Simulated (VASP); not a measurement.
# CdBr2 (R-3m) in VASP: a series of runs

Aim: see how the results for CdBr2 move with the level of theory and the settings. Levels: r2SCAN, HSE06. Tasks: single point.

All numbers are computed with VASP 6.6.1; they aren't measurements. Logs are shortened: lines on timing, memory, paths and dates and some standing lists are left out, and cuts for length are marked.

## Step 1: The cell of the first run

The structure is trigonal, space group R-3m (No. 166). The conventional cell has a = 3.981 Å, b = 3.981 Å, c = 18.848 Å, α = 90.00°, β = 90.00°, γ = 120.00°. Cd (site symmetry -3m) has 6 Br at 2.78 Å within 3.7 Å. Br (site symmetry 3m) has 3 Cd at 2.78 Å within 3.7 Å.

## Step 2: Single point, r2SCAN

POSCAR

```
CdBr2
1.0
    1.9905408214      1.1492392790      6.2827939850
   -1.9905408214      1.1492392790      6.2827939850
    0.0000000000     -2.2984785581      6.2827939850
Cd Br
1 2
Direct
    0.0000000000      0.0000000000      0.0000000000
    0.2502477750      0.2502477750      0.2502477750
    0.7497522250      0.7497522250      0.7497522250
```

INCAR.step1

```
SYSTEM = CdBr2
  ALGO = Normal
  EDIFF = 1E-4
  ENCUT = 520
  GGA = PE
  ISMEAR = 0
  LASPH = .True.
  LCHARG = .False.
  LREAL = .False.
  LWAVE = .True.
  NBANDS = 20
  NELM = 100
  PREC = Accurate
  SIGMA = 0.01
```

INCAR.step2

```
SYSTEM = CdBr2
  ALGO = Normal
  EDIFF = 1E-7
  ENCUT = 520
  ISIF = 2
  ISMEAR = 0
  ISTART = 1
  LASPH = .True.
  LCHARG = .False.
  LMIXTAU = .True.
  LREAL = .False.
  LWAVE = .False.
  METAGGA = R2SCAN
  NBANDS = 20
  NELM = 100
  PREC = Accurate
  SIGMA = 0.01
```

KPOINTS

```
k-points
0
Gamma
  6 6 6
  0 0 0
```

Potentials or basis: VASP PAW PBE potentials, release 64 (Cd, Br).

Started as:

```sh
$ cat potpaw_PBE.64/Cd/POTCAR potpaw_PBE.64/Br/POTCAR > POTCAR
$ cp INCAR.step1 INCAR
$ mpirun -np 1 vasp_std > vasp.out
$ cp INCAR.step2 INCAR
$ mpirun -np 1 vasp_std > vasp.out
```

OUTCAR:

```text
SYSTEM = CdBr2
   EDIFF = 1E-7
   ENCUT = 520
   ISIF = 2
   ISMEAR = 0
   ISTART = 1
   LASPH = .True.
   LREAL = .False.
   METAGGA = R2SCAN
   NELM = 100
   PREC = Accurate

 ion  position               nearest neighbor table
   1  0.000  0.000  0.000-   3 2.78   2 2.78   3 2.78   3 2.78   2 2.78   2 2.78
   2  0.250  0.250  0.250-   1 2.78   1 2.78   1 2.78
   3  0.750  0.750  0.750-   1 2.78   1 2.78   1 2.78

  LATTYP: Found a trigonal (rhomboedric) cell.
 ALAT       =     6.6900301898
 COS(alpha) =     0.8229418112

  Lattice vectors:

 A1 = (   1.9905408214,   1.1492392790,   6.2827939850)
 A2 = (  -1.9905408214,   1.1492392790,   6.2827939850)
 A3 = (   0.0000000000,  -2.2984785581,   6.2827939850)

Analysis of symmetry for initial positions (statically):
=====================================================================
 Subroutine PRICEL returns:
 Original cell was already a primitive cell.

 Routine SETGRP: Setting up the symmetry group for a
 trigonal (rhombohedral) supercell.

 Subroutine GETGRP returns: Found 12 space group operations
 (whereof 12 operations were pure point group operations)
 out of a pool of 12 trial point group operations.

The static configuration has the point symmetry D_3d.

Analysis of symmetry for dynamics (positions and initial velocities):
=====================================================================
 Subroutine PRICEL returns:
 Original cell was already a primitive cell.

 Routine SETGRP: Setting up the symmetry group for a
 trigonal (rhombohedral) supercell.

 Subroutine GETGRP returns: Found 12 space group operations
 (whereof 12 operations were pure point group operations)
 out of a pool of 12 trial point group operations.

The dynamic configuration has the point symmetry D_3d.

 Subroutine INISYM returns: Found 12 space group operations
 (whereof 12 operations are pure point group operations),
 and found     1 'primitive' translations

----------------------------------------------------------------------------------------

                                     Primitive cell

  volume of cell :      86.2354

  direct lattice vectors                    reciprocal lattice vectors
     1.990540821  1.149239279  6.282793985     0.251188016  0.145023469  0.053054952
    -1.990540821  1.149239279  6.282793985    -0.251188016  0.145023469  0.053054952
     0.000000000 -2.298478558  6.282793985     0.000000000 -0.290046937  0.053054952

  length of vectors
     6.690030190  6.690030190  6.690030190     0.294859380  0.294859380  0.294859380

  position of ions in fractional coordinates (direct lattice)
     0.000000000  0.000000000  0.000000000
     0.250247775  0.250247775  0.250247775
     0.749752225  0.749752225  0.749752225

  ion indices of the primitive-cell ions
   primitive index   ion index
                 1           1
                 2           2
                 3           3

----------------------------------------------------------------------------------------

 KPOINTS: k-points

Automatic generation of k-mesh.
 Grid dimensions read from file:
 generate k-points for:    6    6    6

 Generating k-lattice:

  Cartesian coordinates                     Fractional coordinates (reciprocal lattice)
     0.041864669  0.024170578  0.008842492     0.166666667  0.000000000  0.000000000
    -0.041864669  0.024170578  0.008842492     0.000000000  0.166666667  0.000000000
     0.000000000 -0.048341156  0.008842492     0.000000000  0.000000000  0.166666667

  Length of vectors
     0.049143230  0.049143230  0.049143230

  Shift w.r.t. Gamma in fractional coordinates (k-lattice)
     0.000000000  0.000000000  0.000000000

 Subroutine IBZKPT returns following result:
 ===========================================

 Found     32 irreducible k-points:

 Following reciprocal coordinates:
            Coordinates               Weight
  0.000000  0.000000  0.000000      1.000000
  0.166667  0.000000  0.000000      6.000000
  0.333333  0.000000 -0.000000      6.000000
  0.500000  0.000000 -0.000000      3.000000
  0.166667  0.166667  0.000000      6.000000
  0.333333  0.166667  0.000000     12.000000
[... 16 lines left out ...]
  0.500000  0.500000  0.166667      6.000000
 -0.333333  0.500000  0.166667     12.000000
 [... further k-points ...]
   k-points           NKPTS =     32   k-points in BZ     NKDIM =     32   number of bands    NBANDS=     20
   number of dos      NEDOS =    301   number of ions     NIONS =      3
   total plane-waves  NPLWV = 125000
   dimension x,y,z NGX =    50 NGY =   50 NGZ =   50
   dimension x,y,z NGXF=   100 NGYF=  100 NGZF=  100
   ions per type =               1   2
   NGX,Y,Z   is equivalent  to a cutoff of  12.42, 12.42, 12.42 a.u.
   NGXF,Y,Z  is equivalent  to a cutoff of  24.85, 24.85, 24.85 a.u.
 SYSTEM =  CdBr2
   PREC   = accura    normal or accurate (medium, high low for compatibility)
   ISTART =      1    job   : 0-new  1-cont  2-samecut
   ICHARG =      0    charge: 1-file 2-atom 10-const
   ISPIN  =      1    spin polarized calculation?
   LNONCOLLINEAR =      F non collinear calculations
   LSORBIT =      F    spin-orbit coupling
   LASPH  =      T    aspherical Exc in radial PAW
   ENCUT  =  520.0 eV  38.22 Ry    6.18 a.u.  12.44 12.44 12.44*2*pi/ulx,y,z
   NELM   =    100;   NELMIN=  2; NELMDL=  0     # of ELM steps
   EDIFF  = 0.1E-06   stopping-criterion for ELM
   LREAL  =      F    real-space projection
   EDIFFG = 0.1E-05   stopping-criterion for IOM
   NSW    =      0    number of steps for IOM
   IBRION =     -1    ionic relax: 0-MD 1-quasi-New 2-CG
   NFREE  =      0    steps in history (QN), initial steepest desc. (CG)
   ISIF   =      2    stress and relaxation
   ISYM   =      2    0-nonsym 1-usesym 2-fastsym
   POTIM  = 0.5000    time-step for ionic-motion
   TEBEG  =    0.0;   TEEND  =   0.0 temperature during run
   PSTRESS=    0.0 pullay stress
   NELECT =      26.0000    total number of electrons
   NUPDOWN=      -1.0000    fix difference up-down
   EMIN   =  10.00;   EMAX   =-10.00  energy-range for DOS
   EFERMI =   0.00;   METHOD = LEGACY
   ISMEAR =     0;   SIGMA  =   0.01  broadening in eV -4-tet -1-fermi 0-gaus
   EFERMI_NEDOS =   21; number of points for ismear=-14 and -15
   IALGO  =     38    algorithm
   IMIX   =      4    mixing-type and parameters
     AMIX     =   0.40;   BMIX     =  1.00
     AMIX_MAG =   1.60;   BMIX_MAG =  1.00
  volume/ion in A,a.u.               =      28.75       193.98
  Fermi-wavevector in a.u.,A,eV,Ry     =   1.097752  2.074450 16.395817  1.205059
  Thomas-Fermi vector in A             =   2.234117
   LORBIT       =      0    0 simple, 1 ext, 2 COOP (PROOUT), +10 PAW based schemes
   METAGGA = R2SCAN    functional components
   LHFCALC =     F    Hartree Fock is set to
   AEXX    =    0.0000 exact exchange contribution
   IVDW    =     0    specifies the selected vdW correction
   LEPSILON=     F    determine dielectric tensor
   LRPA    =     F    only Hartree local field effects (RPA)
 non-spin polarized calculation
 Gauss-broadening in eV      SIGMA  =   0.01
  energy-cutoff  :      520.00
  volume of cell :       86.24
 maximum number of plane-waves:      2357
 NGX is ok and might be reduce to    50
   NGX = 25   NGY = 25   NGZ = 25

 number of electron      25.9999999 magnetization

 Free energy of the ion-electron system (eV)
  ---------------------------------------------------
  ext. energy  EPLUGINS =         0.00000000
  ---------------------------------------------------
  free energy    TOTEN  =       -49.77084089 eV

  energy without entropy =      -49.77084089  energy(sigma->0) =      -49.77084089

 E-fermi :  -0.4597     XC(G=0):  -9.2049

 val. band max:       -0.5159278019   @ k =  -0.1667   0.1667   0.0000
 cond. band min:       2.9111205930   @ k =   0.0000   0.0000   0.0000
 fundamental gap:      3.4270483949
 Fermi energy:        -0.4596963573

 k-point     1 :       0.0000    0.0000    0.0000
  band No.  band energies     occupation
      1     -14.8412      2.00000
      2     -14.2077      2.00000
      3      -7.7291      2.00000
      4      -7.7291      2.00000
      5      -7.5829      2.00000
      6      -7.4160      2.00000
[... 12 lines left out ...]
     19      10.8676      0.00000
     20      10.8676      0.00000

 k-point     2 :       0.1667    0.0000    0.0000
  band No.  band energies     occupation
      1     -14.7243      2.00000
      2     -14.2014      2.00000
      3      -7.6953      2.00000
      4      -7.6673      2.00000
      5      -7.5288      2.00000
      6      -7.4324      2.00000
[... 12 lines left out ...]
     19      10.6607      0.00000
     20      11.2453      0.00000

 k-point     3 :       0.3333    0.0000   -0.0000
  band No.  band energies     occupation
      1     -14.4657      2.00000
      2     -14.1965      2.00000
      3      -7.6617      2.00000
      4      -7.5913      2.00000
      5      -7.4552      2.00000
      6      -7.3822      2.00000
[... 12 lines left out ...]
     19       9.5997      0.00000
     20      10.8491      0.00000

 k-point     4 :       0.5000    0.0000   -0.0000
  band No.  band energies     occupation
      1     -14.2995      2.00000
      2     -14.2209      2.00000
      3      -7.6623      2.00000
      4      -7.5944      2.00000
      5      -7.4502      2.00000
      6      -7.3245      2.00000
[... 429 lines left out ...]
 k-point    23 :       0.5000    0.5000    0.1667
  band No.  band energies     occupation
      1     -14.3880      2.00000
      2     -14.2774      2.00000
      3      -7.6582      2.00000
      4      -7.5884      2.00000
      5      -7.4415      2.00000
      6      -7.3991      2.00000
[... 12 lines left out ...]
     19       9.8750      0.00000
     20      11.2234      0.00000

 k-point    24 :      -0.3333    0.5000    0.1667
  band No.  band energies     occupation
      1     -14.2705      2.00000
      2     -14.2496      2.00000
      3      -7.6190      2.00000
      4      -7.5422      2.00000
      5      -7.4290      2.00000
      6      -7.3814      2.00000
[... 12 lines left out ...]
     19      10.3429      0.00000
     20      11.7003      0.00000

 [... further k-points ...]

------------------------ aborting loop because EDIFF is reached ----------------------------------------

  FORCE on cell =-STRESS in cart. coord.  units (eV):
  Direction    XX          YY          ZZ          XY          YZ          ZX
  --------------------------------------------------------------------------------------
  -------------------------------------------------------------------------------------
  Total        0.6209372      0.6209372      0.5755778      0.0000000     -0.0000000      0.0000000
  in kB       11.5364628     11.5364628     10.6937245      0.0000000     -0.0000000      0.0000000
  external PRESSURE =      11.2555500 kB  Pullay stress =       0.0000000 kB

 VOLUME and BASIS-vectors are now :
 -----------------------------------------------------------------------------
  energy-cutoff  :      520.00
  volume of cell :       86.24
      direct lattice vectors                 reciprocal lattice vectors
     1.990540821  1.149239279  6.282793985     0.251188016  0.145023469  0.053054952
    -1.990540821  1.149239279  6.282793985    -0.251188016  0.145023469  0.053054952
     0.000000000 -2.298478558  6.282793985     0.000000000 -0.290046937  0.053054952

 POSITION                                       TOTAL-FORCE (eV/Angst)
 -----------------------------------------------------------------------------------
      0.00000      0.00000      0.00000        -0.000000      0.000000      0.000000
      0.00000     -0.00000      4.71677         0.000000      0.000000     -0.025791
      0.00000     -0.00000     14.13162         0.000000     -0.000000      0.025791
 -----------------------------------------------------------------------------------
    total drift:                               -0.000000     -0.000000      0.000000

  FREE ENERGIE OF THE ION-ELECTRON SYSTEM (eV)
  ---------------------------------------------------
  free  energy   TOTEN  =       -49.7708408914 eV

  energy  without entropy=      -49.7708408914  energy(sigma->0) =      -49.77084089
```

It took 3.9 min on 1 thread of Intel Xeon 6975P-C (Granite Rapids), shared host; peak memory 0.4 GiB.

Results:

- Free energy: -49.7708 eV
- Pressure: 1.1 GPa
- Largest force: 0.026 eV/Å
- Band gap on the k mesh: 3.43 eV (least direct gap 3.61 eV)

Forces in eV/Å, atoms in the order of the input:
```
Cd   0.000  0.000  0.000
Br   0.000  0.000 -0.026
Br   0.000  0.000  0.026
```

Caveat: the PAW data sets were made with another functional, which shifts forces and pressure a little. A k mesh can miss the band edges.

## Step 3: Single point, HSE06

POSCAR is that of step 2.

INCAR.step1

```
ALGO = Normal
EDIFF = 1E-5
ENCUT = 520
GGA = PE
ISIF = 2
ISMEAR = 0
LASPH = T
LREAL = F
LWAVE = T
NBANDS = 20
NELM = 100
PREC = Accurate
SIGMA = 0.01
```

INCAR.step2

```
ALGO = Normal
EDIFF = 1E-6
ENCUT = 520
GGA = PE
HFSCREEN = 0.2079
ISIF = 2
ISMEAR = 0
ISTART = 1
LASPH = T
LCHARG = T
LELF = T
LHFCALC = T
LREAL = F
LVHAR = T
LWAVE = F
NBANDS = 20
NELM = 100
PREC = Accurate
PRECFOCK = Normal
SIGMA = 0.01
```

KPOINTS

```
k-points
0
Gamma
  4 4 4
```

Potentials or basis: VASP PAW PBE potentials, release 64 (Cd, Br).

Started as:

```sh
$ cat potpaw_PBE.64/Cd/POTCAR potpaw_PBE.64/Br/POTCAR > POTCAR
$ cp INCAR.step1 INCAR
$ mpirun -np 1 vasp_std > vasp.out
$ cp INCAR.step2 INCAR
$ mpirun -np 1 vasp_std > vasp.out
```

Wall time 60 min (1 thread of Intel Xeon 6975P-C (Granite Rapids), shared host); peak memory 0.47 GiB.

It converged, with:

```yaml
Free_energy: -8.4518 eV
Pressure: 1.4 GPa
Largest_force: 0.045 eV/Å
Band_gap_on_the_k_mesh: 4.05 eV (least direct gap 4.19 eV)
```

Forces in eV/Å, atoms in the order of the input:
```
Cd   0.000  0.000  0.000
Br   0.000  0.000  0.045
Br   0.000  0.000 -0.045
```

Stress tensor (GPa, compression positive):
```
1.48 0.00 0.00
0.00 1.48 0.00
0.00 0.00 1.18
```

Levels at points of the mesh, in eV from the valence-band top:
```csv
k point,band 11,band 12,band 13,band 14,band 15,band 16
"(0.00, 0.00, 0.00)",-0.14,-0.14,-0.14,4.05,6.54,9.35
"(0.50, 0.00, 0.00)",-1.38,-0.82,-0.36,5.39,7.71,9.46
"(0.50, 0.50, 0.00)",-1.32,-0.06,0.00,4.68,6.87,8.85
"(0.50, 0.50, 0.50)",-0.55,0.00,0.00,5.38,6.58,9.63
```

Caveat: the k points lie up to 0.46 Å⁻¹ apart; the PAW data sets were made with another functional, which shifts forces and pressure a little.

## Step 4: Single point, r2SCAN

POSCAR is that of step 3.

INCAR.step1

```
PREC = Accurate
ENCUT = 520
ISMEAR = 0
SIGMA = 0.01
LREAL = False
LASPH = True
NELM = 100
NBANDS = 20
GGA = PE
ALGO = Normal
EDIFF = 1E-4
LWAVE = True
LCHARG = False
```

INCAR.step2

```
PREC = Accurate
ENCUT = 520
EDIFF = 1E-7
ISMEAR = 0
SIGMA = 0.01
LREAL = False
LASPH = True
NELM = 100
ALGO = Normal
ISIF = 2
LWAVE = False
LCHARG = False
METAGGA = R2SCAN
LMIXTAU = True
NBANDS = 20
ISTART = 1
```

KPOINTS

```
Automatic mesh
0
Gamma
  6 6 6
  0.5 0.5 0.5
```

Started as:

```sh
$ cat potpaw_PBE.64/Cd/POTCAR potpaw_PBE.64/Br/POTCAR > POTCAR
$ cp INCAR.step1 INCAR
$ mpirun -np 1 vasp_std > vasp.out
$ cp INCAR.step2 INCAR
$ mpirun -np 1 vasp_std > vasp.out
```

Wall time 4.3 min (1 thread of Intel Xeon 6975P-C (Granite Rapids), shared host); peak memory 0.4 GiB.

The run converged. Its results:

- Free energy: -49.7709 eV
- Pressure: 1.1 GPa
- Largest force: 0.026 eV/Å
- Band gap on the k mesh: 3.55 eV (least direct gap 3.69 eV)

Forces in eV/Å, atoms in the order of the input:
```
Cd   0.000  0.000  0.000
Br   0.000  0.000 -0.026
Br   0.000  0.000  0.026
```

Stress tensor (GPa, compression positive):
```
1.15 0.00 0.00
0.00 1.15 0.00
0.00 0.00 1.07
```

Levels at points of the mesh, in eV from the valence-band top:
| k point | band 10 | band 11 | band 12 | band 13 | band 14 | band 15 | band 16 | band 17 |
| --- | --- | --- | --- | --- | --- | --- | --- | --- |
| (0.08, 0.08, 0.08) | -0.45 | -0.24 | -0.14 | -0.14 | 3.55 | 6.01 | 8.71 | 8.71 |

Caveat: the PAW data sets were made with another functional, which shifts forces and pressure a little; a shifted mesh leaves out Γ, where band edges can lie.

## Step 5: The runs side by side

```csv
level,k mesh,grid for exact exchange (PRECFOCK),share of exact exchange,screening parameter,gap on the mesh (eV),pressure (GPa),largest force (eV/Å)
r2SCAN,6 × 6 × 6,-,-,-,3.43,1.1,0.03
HSE06,4 × 4 × 4,Normal,0.25,0.2079 1/Å,4.05,1.4,0.04
r2SCAN,"6 × 6 × 6, shifted",-,-,-,3.55,1.1,0.03
```

Alike in all rows: task single point; potentials or basis VASP PAW PBE potentials, release 64 (Cd, Br); no spin polarisation; cell as given; cutoff (eV) 520; smearing gaussian 0.01 eV.

Caveats: some runs use coarse meshes; the PAW data sets were made with another functional, which shifts forces and pressure a little; a shifted mesh leaves out Γ, where band edges can lie (at least some runs).

Total energies depend on the potentials used, so only differences within one code and one set of settings carry meaning.
